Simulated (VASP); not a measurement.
# KBr: band edges, masses and strain

The runs below take KBr at its given cell and follow the band edges through several levels. The start is a computed cell from the Materials Project.

Calculated with VASP 6.6.1; LDA; plane waves and PAW (K_sv, Br), in the first sound run; inputs show where later runs differ.

This is a report of a sequence of runs, with most program output left out.

## 1. Set-up

The structure is cubic, space group Pm-3m (No. 221). The conventional cell has a = 4.043 Å, b = 4.043 Å, c = 4.043 Å, α = 90.00°, β = 90.00°, γ = 90.00°. Nearest to K lie 8 Br at 3.50 Å. Nearest to Br lie 8 K at 3.50 Å. Farther neighbours and most contacts between anions are not listed.

Structure file:

```
K Br
1.0
     4.04350    0.00000    0.00000
     0.00000    4.04350    0.00000
     0.00000    0.00000    4.04350
K Br
1 1
Direct
  0.00000 0.00000 0.00000
  0.50000 0.50000 0.50000
```

## 2. Relaxation of the atoms

The cell is kept as given; the atoms are relaxed first, so that no residual force shifts the band edges.

The input, INCAR:

```
SYSTEM = KBr
PREC = Accurate
ENCUT = 400
EDIFF = 1E-06
NELM = 100
ISMEAR = 0
SIGMA = 0.02
LREAL = .FALSE.
ALGO = Normal
GGA = CA
NBANDS = 14
LORBIT = 11
LWAVE = .FALSE.
LCHARG = .FALSE.
KPAR = 4
IBRION = 2
NSW = 40
ISIF = 2
EDIFFG = -0.005
```

The input, POSCAR:

```
KBr
1.0
    4.0434990000      0.0000000000      0.0000000000
    0.0000000000      4.0434990000      0.0000000000
    0.0000000000      0.0000000000      4.0434990000
K Br
1 1
Direct
    0.0000000000      0.0000000000      0.0000000000
    0.5000000000      0.5000000000      0.5000000000
```

The input, KPOINTS:

```
Automatic mesh
0
Gamma
8 8 8
0 0 0
```

The projector-augmented-wave data sets are K_sv and Br (LDA family, release 64).

On the command line:

```bash
mpirun -np 4 vasp_std
```

Wall time 5 s (4 MPI ranks of Intel Xeon 6975P-C (Granite Rapids), shared host); peak memory 0.57 GiB.

The gap is read on the k-mesh alone, so it is an upper bound where the band edges lie off the mesh. The run keeps the 48 symmetry operations of its start, so it cannot find a distortion of lower symmetry.

The forces vanish from the start, and no atom moves.

Numbers from this step:

```
SCF cycles                     : 12
electrons                      : 16
bands                          : 14
irreducible k-points           : 35
symmetry operations            : 48
free energy (TOTEN)            : -6.684 eV
Fermi energy                   : -0.8321 eV
pressure                       : -2.625 GPa
metallic                       : no
valence top at k               : 0.5, 0.5, 0
conduction bottom at k         : 0, 0, 0
least direct gap at k          : 0, 0, 0
gap on the k-mesh              : 3.481 eV
least direct gap on the k-mesh : 3.750 eV
```

## 3. Bands on a dense mesh

A dense even mesh and a path are solved together, since either alone can miss a band edge.

Edit INCAR of step 2 so:

```diff
@@ -10,3 +10,3 @@
 GGA = CA
-NBANDS = 14
+NBANDS = 20
 LORBIT = 11
@@ -15,5 +15,2 @@
 KPAR = 4
-IBRION = 2
-NSW = 40
 ISIF = 2
-EDIFFG = -0.005
```

POSCAR is that of step 2.

The input, KPOINTS:

```
Automatic mesh
0
Gamma
10 10 10
0 0 0
```

The input, KPOINTS_OPT:

```
Line mode
24
Line-mode
Reciprocal
  0.00000000   0.00000000   0.00000000 GAMMA
  0.00000000   0.50000000   0.00000000 X

  0.00000000   0.50000000   0.00000000 X
  0.50000000   0.50000000   0.00000000 M

  0.50000000   0.50000000   0.00000000 M
  0.00000000   0.00000000   0.00000000 GAMMA

  0.00000000   0.00000000   0.00000000 GAMMA
  0.50000000   0.50000000   0.50000000 R

  0.50000000   0.50000000   0.50000000 R
  0.00000000   0.50000000   0.00000000 X

  0.50000000   0.50000000   0.00000000 M
  0.50000000   0.50000000   0.50000000 R
```

On the command line:

```bash
mpirun -np 4 vasp_std
```

It took 20 s on 4 MPI ranks; peak memory 0.75 GiB.

This step gave:

* SCF cycles: 11
* bands: 20
* irreducible k-points: 56
* Fermi energy: -0.8402 eV
* pressure: -2.651 GPa
* least gap on mesh and path: 3.481 eV
* least direct gap on mesh and path: 3.750 eV

The electronic bands at the labelled points (eV, zero at the valence-band top; v1 is the highest filled band, c1 the lowest empty one):

| point | v3 | v2 | v1 | c1 | c2 | c3 | c4 |
| --- | --- | --- | --- | --- | --- | --- | --- |
| Γ | -0.27 | -0.27 | -0.27 | 3.48 | 5.58 | 5.58 | 9.51 |
| 0.48 of the way | -1.24 | -0.26 | -0.26 | 4.62 | 6.01 | 6.62 | 9.37 |
| X | -2.02 | -0.24 | -0.24 | 6.15 | 6.89 | 7.35 | 8.71 |
| 0.52 of the way | -1.72 | -0.94 | -0.12 | 5.80 | 6.38 | 8.08 | 8.44 |
| M | -1.42 | -1.42 | 0.00 | 4.90 | 6.23 | 7.85 | 7.85 |
| 0.48 of the way | -1.29 | -0.98 | -0.18 | 5.52 | 6.31 | 7.52 | 8.50 |
| Γ | -0.27 | -0.27 | -0.27 | 3.48 | 5.58 | 5.58 | 9.51 |
| 0.52 of the way | -1.11 | -0.97 | -0.97 | 6.44 | 7.15 | 7.15 | 7.68 |
| R | -1.46 | -1.46 | -1.46 | 7.10 | 7.10 | 7.10 | 9.19 |
| 0.52 of the way | -1.61 | -0.88 | -0.77 | 6.31 | 6.86 | 7.28 | 8.21 |
| X | -2.02 | -0.24 | -0.24 | 6.15 | 6.89 | 7.35 | 8.71 |
| jump to M | -1.42 | -1.42 | 0.00 | 4.90 | 6.23 | 7.85 | 7.85 |
| 0.52 of the way | -1.44 | -1.44 | -0.87 | 5.84 | 7.40 | 7.40 | 7.87 |
| R | -1.46 | -1.46 | -1.46 | 7.10 | 7.10 | 7.10 | 9.19 |

Of the projections kept (K, Br), the largest for each band there; the rest of the weight can lie on other orbitals:

| point | v3 | v2 | v1 | c1 | c2 | c3 | c4 |
| --- | --- | --- | --- | --- | --- | --- | --- |
| Γ | Br 0.99 | Br 0.99 | Br 0.99 | Br 0.53 | K 0.85 | K 0.85 | K 0.94 |
| X | Br 0.96 | Br 0.99 | Br 0.99 | K 0.51 | K 1.00 | Br 0.58 | Br 1.00 |
| M | Br 0.95 | Br 0.95 | Br 1.00 | K 0.81 | K 0.73 | K 0.88 | K 0.88 |
| Γ | Br 0.99 | Br 0.99 | Br 0.99 | Br 0.53 | K 0.85 | K 0.85 | K 0.94 |
| R | Br 0.98 | Br 0.98 | Br 0.98 | K 0.65 | K 0.65 | K 0.65 | K 0.73 |
| X | Br 0.96 | Br 0.99 | Br 0.99 | K 0.51 | K 1.00 | Br 0.58 | Br 1.00 |

At this level the gap is 3.48 eV. At -2.7 GPa the cell is away from the equilibrium volume of this level: left free, it would shrink.

## 4. Effective masses

Masses follow from the curvature at each edge; two step lengths test the parabola and the numerical noise.

The input, INCAR:

```
SYSTEM = KBr
PREC = Accurate
ENCUT = 400
EDIFF = 1E-08
NELM = 100
ISMEAR = 0
SIGMA = 0.02
LREAL = .FALSE.
ALGO = Normal
GGA = CA
NBANDS = 14
LORBIT = 11
LWAVE = .FALSE.
LCHARG = .FALSE.
KPAR = 4
```

POSCAR is that of step 3.

The input, KPOINTS:

```
Automatic mesh
0
Gamma
8 8 8
0 0 0
```

The input, KPOINTS_OPT:

```
points round the band edges
26
Reciprocal
  0.5000000000   0.5000000000   0.0000000000 1
  0.0000000000   0.0000000000   0.0000000000 1
  0.4948516572   0.5000000000   0.0000000000 1
  0.5051483428   0.5000000000   0.0000000000 1
  0.5000000000   0.4948516572   0.0000000000 1
  0.5000000000   0.5051483428   0.0000000000 1
  0.5000000000   0.5000000000  -0.0051483428 1
  0.5000000000   0.5000000000   0.0051483428 1
  0.4806937144   0.5000000000   0.0000000000 1
  0.5193062856   0.5000000000   0.0000000000 1
  0.5000000000   0.4806937144   0.0000000000 1
  0.5000000000   0.5193062856   0.0000000000 1
  0.5000000000   0.5000000000  -0.0193062856 1
  0.5000000000   0.5000000000   0.0193062856 1
 -0.0051483428   0.0000000000   0.0000000000 1
  0.0051483428   0.0000000000   0.0000000000 1
  0.0000000000  -0.0051483428   0.0000000000 1
  0.0000000000   0.0051483428   0.0000000000 1
  0.0000000000   0.0000000000  -0.0051483428 1
  0.0000000000   0.0000000000   0.0051483428 1
 -0.0193062856   0.0000000000   0.0000000000 1
  0.0193062856   0.0000000000   0.0000000000 1
  0.0000000000  -0.0193062856   0.0000000000 1
  0.0000000000   0.0193062856   0.0000000000 1
  0.0000000000   0.0000000000  -0.0193062856 1
  0.0000000000   0.0000000000   0.0193062856 1
```

On the command line:

```bash
mpirun -np 4 vasp_std
```

The job ended after 7.4 s (4 MPI ranks; peak memory 0.62 GiB).

Numbers from this step:

* SCF cycles: 14
* bands: 14
* irreducible k-points: 35
* Fermi energy: -0.832 eV
* pressure: -2.625 GPa

Central differences; holes have negative curvature. Effective masses along the Cartesian axes:

| edge | band from the gap | direction | step (Å⁻¹) | mass (electron masses) |
| --- | --- | --- | --- | --- |
| VBM | -1 | x | 0.008 | -2.584 |
| VBM | -1 | y | 0.008 | -2.584 |
| VBM | -1 | z | 0.008 | -0.4525 |
| VBM | -1 | x | 0.03 | -3.458 |
| VBM | -1 | y | 0.03 | -3.458 |
| VBM | -1 | z | 0.03 | -0.4732 |
| CBM | 1 | x | 0.008 | 0.3209 |
| CBM | 1 | y | 0.008 | 0.3209 |
| CBM | 1 | z | 0.008 | 0.3209 |
| CBM | 1 | x | 0.03 | 0.3223 |
| CBM | 1 | y | 0.03 | 0.3223 |
| CBM | 1 | z | 0.03 | 0.3223 |

The run ends at a pressure of -2.63 GPa.

## 5. Bands with spin-orbit coupling

This step: LDA, spin-orbit coupling; plane waves and PAW (K_sv, Br) (VASP 6.6.1).

Spin-orbit coupling can split and shift the band edges, more so for heavy elements, so the bands are solved again with spinors.

The input, INCAR:

```
SYSTEM = KBr
PREC = Accurate
ENCUT = 400
EDIFF = 1E-06
NELM = 100
ISMEAR = 0
SIGMA = 0.02
LREAL = .FALSE.
ALGO = Normal
GGA = CA
LNONCOLLINEAR = .TRUE.
MAGMOM = 0 0 0 0 0 0
NBANDS = 28
GGA_COMPAT = .FALSE.
LASPH = .TRUE.
LSORBIT = .TRUE.
LORBIT = 11
LWAVE = .FALSE.
LCHARG = .FALSE.
KPAR = 4
ISIF = 2
```

POSCAR is that of step 4.

KPOINTS is that of step 4.

The input, KPOINTS_OPT:

```
Line mode
16
Line-mode
Reciprocal
  0.00000000   0.00000000   0.00000000 GAMMA
  0.00000000   0.50000000   0.00000000 X

  0.00000000   0.50000000   0.00000000 X
  0.50000000   0.50000000   0.00000000 M

  0.50000000   0.50000000   0.00000000 M
  0.00000000   0.00000000   0.00000000 GAMMA

  0.00000000   0.00000000   0.00000000 GAMMA
  0.50000000   0.50000000   0.50000000 R

  0.50000000   0.50000000   0.50000000 R
  0.00000000   0.50000000   0.00000000 X

  0.50000000   0.50000000   0.00000000 M
  0.50000000   0.50000000   0.50000000 R
```

On the command line:

```bash
mpirun -np 4 vasp_ncl
```

The job ended after 63 s (4 MPI ranks; peak memory 1.1 GiB; 4.1 min of CPU time).

LASPH is switched on together with spin-orbit coupling, so the change from the scalar run holds both.

This step gave:

```yaml
scf_cycles: 12
bands: 28
free_energy_toten: -6.716 eV
fermi_energy: -0.7916 eV
pressure: -2.632 GPa
least_gap_on_mesh_and_path: 3.458 eV
least_direct_gap_on_mesh_and_path: 3.586 eV
```

The spin moment in the PAW sphere vanishes on all atoms.

On-site spin-orbit energy by atom:

| atom | on-site spin-orbit energy (eV) |
| --- | --- |
| K1 | -0.0088 |
| Br2 | -0.0553 |

The electronic bands at the labelled points (eV, zero at the valence-band top; v1 is the highest filled band, c1 the lowest empty one):

| point | v4 | v3 | v2 | v1 | c1 | c2 | c3 | c4 |
| --- | --- | --- | --- | --- | --- | --- | --- | --- |
| Γ | -0.13 | -0.13 | -0.13 | -0.13 | 3.46 | 3.46 | 5.56 | 5.56 |
| 0.47 of the way | -0.40 | -0.40 | -0.12 | -0.12 | 4.56 | 4.56 | 5.96 | 5.96 |
| X | -0.42 | -0.42 | -0.11 | -0.11 | 6.13 | 6.13 | 6.87 | 6.87 |
| 0.47 of the way | -0.88 | -0.88 | -0.13 | -0.13 | 5.96 | 5.96 | 6.36 | 6.36 |
| M | -1.32 | -1.32 | 0.00 | 0.00 | 4.88 | 4.88 | 6.21 | 6.21 |
| 0.47 of the way | -0.99 | -0.99 | -0.17 | -0.17 | 5.53 | 5.53 | 6.29 | 6.29 |
| Γ | -0.13 | -0.13 | -0.13 | -0.13 | 3.46 | 3.46 | 5.56 | 5.56 |
| 0.53 of the way | -0.96 | -0.96 | -0.87 | -0.87 | 6.46 | 6.46 | 7.13 | 7.13 |
| R | -1.36 | -1.36 | -1.36 | -1.36 | 7.05 | 7.05 | 7.10 | 7.10 |
| 0.47 of the way | -1.05 | -1.05 | -0.80 | -0.80 | 6.24 | 6.24 | 6.86 | 6.86 |
| X | -0.42 | -0.42 | -0.11 | -0.11 | 6.13 | 6.13 | 6.87 | 6.87 |
| jump to M | -1.32 | -1.32 | 0.00 | 0.00 | 4.88 | 4.88 | 6.21 | 6.21 |
| 0.53 of the way | -1.34 | -1.34 | -0.88 | -0.88 | 5.86 | 5.86 | 7.35 | 7.35 |
| R | -1.36 | -1.36 | -1.36 | -1.36 | 7.05 | 7.05 | 7.10 | 7.10 |

Of the projections kept (K, Br), the largest for each band there; the rest of the weight can lie on other orbitals:

| point | v4 | v3 | v2 | v1 | c1 | c2 | c3 | c4 |
| --- | --- | --- | --- | --- | --- | --- | --- | --- |
| Γ | Br 0.99 | Br 0.99 | Br 0.98 | Br 0.98 | Br 0.53 | Br 0.53 | K 0.85 | K 0.85 |
| X | Br 0.99 | Br 0.99 | Br 0.99 | Br 0.99 | K 0.51 | K 0.51 | K 1.00 | K 1.00 |
| M | Br 0.95 | Br 0.95 | Br 1.00 | Br 1.00 | K 0.81 | K 0.81 | K 0.73 | K 0.73 |
| Γ | Br 0.99 | Br 0.99 | Br 0.99 | Br 0.99 | Br 0.53 | Br 0.53 | K 0.85 | K 0.85 |
| R | Br 0.98 | Br 0.98 | Br 0.98 | Br 0.98 | K 0.66 | K 0.66 | K 0.65 | K 0.65 |
| X | Br 0.99 | Br 0.99 | Br 0.99 | Br 0.99 | K 0.51 | K 0.51 | K 1.00 | K 1.00 |

## 6. Effective masses with spin-orbit coupling

The masses are taken again with the coupling, at the edges of the step before.

Edit INCAR of step 5 so:

```diff
@@ -3,3 +3,3 @@
 ENCUT = 400
-EDIFF = 1E-06
+EDIFF = 1E-08
 NELM = 100
@@ -20,2 +20 @@
 KPAR = 4
-ISIF = 2
```

POSCAR is that of step 5.

KPOINTS is that of step 5.

The input, KPOINTS_OPT:

```
points round the band edges
26
Reciprocal
  0.5000000000   0.5000000000   0.0000000000 1
  0.0000000000   0.0000000000   0.0000000000 1
  0.4948516572   0.5000000000   0.0000000000 1
  0.5051483428   0.5000000000   0.0000000000 1
  0.5000000000   0.4948516572   0.0000000000 1
  0.5000000000   0.5051483428   0.0000000000 1
  0.5000000000   0.5000000000  -0.0051483428 1
  0.5000000000   0.5000000000   0.0051483428 1
  0.4806937144   0.5000000000   0.0000000000 1
  0.5193062856   0.5000000000   0.0000000000 1
  0.5000000000   0.4806937144   0.0000000000 1
  0.5000000000   0.5193062856   0.0000000000 1
  0.5000000000   0.5000000000  -0.0193062856 1
  0.5000000000   0.5000000000   0.0193062856 1
 -0.0051483428   0.0000000000   0.0000000000 1
  0.0051483428   0.0000000000   0.0000000000 1
  0.0000000000  -0.0051483428   0.0000000000 1
  0.0000000000   0.0051483428   0.0000000000 1
  0.0000000000   0.0000000000  -0.0051483428 1
  0.0000000000   0.0000000000   0.0051483428 1
 -0.0193062856   0.0000000000   0.0000000000 1
  0.0193062856   0.0000000000   0.0000000000 1
  0.0000000000  -0.0193062856   0.0000000000 1
  0.0000000000   0.0193062856   0.0000000000 1
  0.0000000000   0.0000000000  -0.0193062856 1
  0.0000000000   0.0000000000   0.0193062856 1
```

On the command line:

```bash
mpirun -np 4 vasp_ncl
```

It took 41 s on 4 MPI ranks; peak memory 1.1 GiB.

This step gave:

```yaml
scf_cycles: 14
pressure: -2.618 GPa
```

The spin moment in the PAW sphere vanishes on all atoms.

On-site spin-orbit energy by atom:

| atom | on-site spin-orbit energy (eV) |
| --- | --- |
| K1 | -0.0088 |
| Br2 | -0.0553 |

Central differences; holes have negative curvature. Effective masses along the Cartesian axes:

| edge | band from the gap | direction | step (Å⁻¹) | mass (electron masses) |
| --- | --- | --- | --- | --- |
| VBM | -1 | x | 0.008 | -2.649 |
| VBM | -2 | x | 0.008 | -2.649 |
| VBM | -1 | y | 0.008 | -2.649 |
| VBM | -2 | y | 0.008 | -2.649 |
| VBM | -1 | z | 0.008 | -0.4588 |
| VBM | -2 | z | 0.008 | -0.4588 |
| VBM | -1 | x | 0.03 | -3.52 |
| VBM | -2 | x | 0.03 | -3.52 |
| VBM | -1 | y | 0.03 | -3.52 |
| VBM | -2 | y | 0.03 | -3.52 |
| VBM | -1 | z | 0.03 | -0.479 |
| VBM | -2 | z | 0.03 | -0.479 |
| CBM | 1 | x | 0.008 | 0.32 |
| CBM | 2 | x | 0.008 | 0.32 |
| CBM | 1 | y | 0.008 | 0.32 |
| CBM | 2 | y | 0.008 | 0.32 |
| CBM | 1 | z | 0.008 | 0.32 |
| CBM | 2 | z | 0.008 | 0.32 |
| CBM | 1 | x | 0.03 | 0.3215 |
| CBM | 2 | x | 0.03 | 0.3215 |
| CBM | 1 | y | 0.03 | 0.3215 |
| CBM | 2 | y | 0.03 | 0.3215 |
| CBM | 1 | z | 0.03 | 0.3215 |
| CBM | 2 | z | 0.03 | 0.3215 |

## 7. Dielectric tensor, Born charges and zone-centre modes

This step: LDA; plane waves and PAW (K_sv, Br) (VASP 6.6.1).

Perturbation theory gives the screening, the Born charges and the zone-centre modes; it wants a tight threshold.

The input, INCAR:

```
SYSTEM = KBr
PREC = Accurate
ENCUT = 400
EDIFF = 1E-08
NELM = 100
ISMEAR = 0
SIGMA = 0.02
LREAL = .FALSE.
ALGO = Normal
GGA = CA
NBANDS = 14
LORBIT = 11
LWAVE = .FALSE.
LCHARG = .FALSE.
KPAR = 4
IBRION = 8
LEPSILON = .TRUE.
```

POSCAR is that of step 6.

The input, KPOINTS:

```
Automatic mesh
0
Gamma
10 10 10
0 0 0
```

On the command line:

```bash
mpirun -np 4 vasp_std
```

The job ended after 3.6 min (4 MPI ranks; peak memory 1.3 GiB; 14 min of CPU time).

Energies printed during the response cycles are not total energies of the cell.

This step gave:

```
bands                          : 14
irreducible k-points           : 56
pressure of the cell           : -2.626 GPa
largest force of the cell      : 0 eV/Å
Fermi energy                   : -0.832 eV
gap on the k-mesh              : 3.482 eV
least direct gap on the k-mesh : 3.751 eV
```

Electronic dielectric tensor with local fields:

```
2.90 0.00 0.00
0.00 2.90 0.00
0.00 0.00 2.90
```

Ionic part of the static dielectric tensor:

```
13.74  0.00  0.00
 0.00 13.74  0.00
 0.00  0.00 13.74
```

Born effective charge (e), principal values of the symmetric part by kind of site:

| atom | atoms with these values | low | middle | high | mean |
| --- | --- | --- | --- | --- | --- |
| K1 | 1 | 1.22 | 1.22 | 1.22 | 1.22 |
| Br2 | 1 | -1.22 | -1.22 | -1.22 | -1.22 |

In full for Br2:

```
-1.22  0.00  0.00
 0.00 -1.22  0.00
 0.00  0.00 -1.22
```

Lines of the infrared spectrum (strongest = 100):

| position (cm⁻¹) | lines merged | squared mode dipole, relative |
| --- | --- | --- |
| 56 | 3 | 100 |

Transverse limit, no LO-TO splitting. Modes at Γ, with each element's share of the kinetic energy:

| mode | frequency (cm⁻¹) | symmetry | IR | K % | Br % |
| --- | --- | --- | --- | --- | --- |
| 1 | -0.3 | acoustic | 1.3e-6 | 32 | 68 |
| 2 | -0.3 | acoustic | 1.3e-6 | 32 | 68 |
| 3 | -0.3 | acoustic | 1.3e-6 | 32 | 68 |
| 4 | 55.6 | T1u | 0.057 | 68 | 32 |
| 5 | 55.6 | T1u | 0.057 | 68 | 32 |
| 6 | 55.6 | T1u | 0.057 | 68 | 32 |

Displacements in mode 6 (55.6 cm⁻¹), the largest set to 1:
```
K1  -1.00  0.00  0.00
Br2  0.48  0.00  0.00
```

## 8. Bands on the mesh of the strain series

The unstrained gap is taken on the mesh of the strained cells, so that mesh errors cancel.

The input, INCAR:

```
SYSTEM = KBr
PREC = Accurate
ENCUT = 400
EDIFF = 1E-06
NELM = 100
ISMEAR = 0
SIGMA = 0.02
LREAL = .FALSE.
ALGO = Normal
GGA = CA
NBANDS = 20
LORBIT = 11
LWAVE = .FALSE.
LCHARG = .FALSE.
KPAR = 4
ISIF = 2
```

POSCAR is that of step 7.

The input, KPOINTS:

```
Automatic mesh
0
Gamma
8 8 8
0 0 0
```

The input, KPOINTS_OPT:

```
Line mode
16
Line-mode
Reciprocal
  0.00000000   0.00000000   0.00000000 GAMMA
  0.00000000   0.50000000   0.00000000 X

  0.00000000   0.50000000   0.00000000 X
  0.50000000   0.50000000   0.00000000 M

  0.50000000   0.50000000   0.00000000 M
  0.00000000   0.00000000   0.00000000 GAMMA

  0.00000000   0.00000000   0.00000000 GAMMA
  0.50000000   0.50000000   0.50000000 R

  0.50000000   0.50000000   0.50000000 R
  0.00000000   0.50000000   0.00000000 X

  0.50000000   0.50000000   0.00000000 M
  0.50000000   0.50000000   0.50000000 R
```

On the command line:

```bash
mpirun -np 4 vasp_std
```

It took 16 s on 4 MPI ranks; peak memory 0.65 GiB; 59 s of CPU time.

This step gave:

| Item | Value |
| --- | --- |
| SCF cycles | 11 |
| bands | 20 |
| irreducible k-points | 35 |
| free energy (TOTEN) | -6.684 eV |
| Fermi energy | -0.734 eV |
| pressure | -2.651 GPa |
| least gap on mesh and path | 3.481 eV |
| least direct gap on mesh and path | 3.750 eV |

The electronic bands at the labelled points (eV, zero at the valence-band top; v1 is the highest filled band, c1 the lowest empty one):

| point | v3 | v2 | v1 | c1 | c2 | c3 | c4 |
| --- | --- | --- | --- | --- | --- | --- | --- |
| Γ | -0.27 | -0.27 | -0.27 | 3.48 | 5.58 | 5.58 | 9.51 |
| 0.47 of the way | -1.21 | -0.26 | -0.26 | 4.58 | 5.99 | 6.58 | 9.38 |
| X | -2.02 | -0.24 | -0.24 | 6.15 | 6.89 | 7.35 | 8.71 |
| 0.47 of the way | -1.77 | -0.84 | -0.14 | 5.98 | 6.38 | 7.89 | 8.58 |
| M | -1.42 | -1.42 | 0.00 | 4.90 | 6.23 | 7.85 | 7.85 |
| 0.47 of the way | -1.30 | -1.00 | -0.18 | 5.55 | 6.31 | 7.59 | 8.47 |
| Γ | -0.27 | -0.27 | -0.27 | 3.48 | 5.58 | 5.58 | 9.51 |
| 0.53 of the way | -1.11 | -0.99 | -0.99 | 6.49 | 7.16 | 7.16 | 7.64 |
| R | -1.46 | -1.46 | -1.46 | 7.10 | 7.10 | 7.10 | 9.19 |
| 0.47 of the way | -1.56 | -0.98 | -0.87 | 6.26 | 6.88 | 7.42 | 8.15 |
| X | -2.02 | -0.24 | -0.24 | 6.15 | 6.89 | 7.35 | 8.71 |
| jump to M | -1.42 | -1.42 | 0.00 | 4.90 | 6.23 | 7.85 | 7.85 |
| 0.53 of the way | -1.45 | -1.45 | -0.90 | 5.88 | 7.38 | 7.38 | 7.93 |
| R | -1.46 | -1.46 | -1.46 | 7.10 | 7.10 | 7.10 | 9.19 |

Of the projections kept (K, Br), the largest for each band there; the rest of the weight can lie on other orbitals:

(Unchanged from step 3.)

On this path the gap is indirect, 3.48 eV, with the valence top at M and the conduction bottom at Γ. The least direct gap is 3.75 eV.

## 9. Strained cell, atoms relaxed, strain hydrostatic -0.5 %

Strain can move atoms inside the cell where symmetry leaves them free, so a relaxation comes before the gap is read.

Edit INCAR of step 8 so:

```diff
@@ -10,3 +10,3 @@
 GGA = CA
-NBANDS = 20
+NBANDS = 14
 LORBIT = 11
@@ -15,2 +15,5 @@
 KPAR = 4
+IBRION = 2
+NSW = 30
 ISIF = 2
+EDIFFG = -0.003
```

The input, POSCAR:

```
KBr
1.0
    4.0232815050      0.0000000000      0.0000000000
    0.0000000000      4.0232815050      0.0000000000
    0.0000000000      0.0000000000      4.0232815050
K Br
1 1
Direct
    0.0000000000      0.0000000000      0.0000000000
    0.5000000000      0.5000000000      0.5000000000
```

KPOINTS is that of step 8.

On the command line:

```bash
mpirun -np 4 vasp_std
```

Wall time 5.4 s (4 MPI ranks); peak memory 0.57 GiB; 18 s of CPU time.

The forces vanish from the start, and no atom moves.

Numbers from this step:

```
SCF cycles                     : 12
bands                          : 14
free energy (TOTEN)            : -6.700 eV
Fermi energy                   : -0.6913 eV
pressure                       : -2.468 GPa
gap on the k-mesh              : 3.526 eV
least direct gap on the k-mesh : 3.800 eV
```

(Part 1 of 2 ends here.)

[Lines on the potential files, build, host, timing and source positions are cut from VASP's logs without a mark.]

[Logs are printed without paths, hosts, clocks, repeated set-up lines and the standing remarks that a program may print on its own settings, such as how far it seeks lower states.]

[Hosts, paths, dates, database ids (printed as entryN), source tags and the programs' standing remarks are cut or masked in the printed files.]

[In band tables of VASP the shares of atoms and orbitals are scaled to a sum of 1 inside the atoms' spheres.]
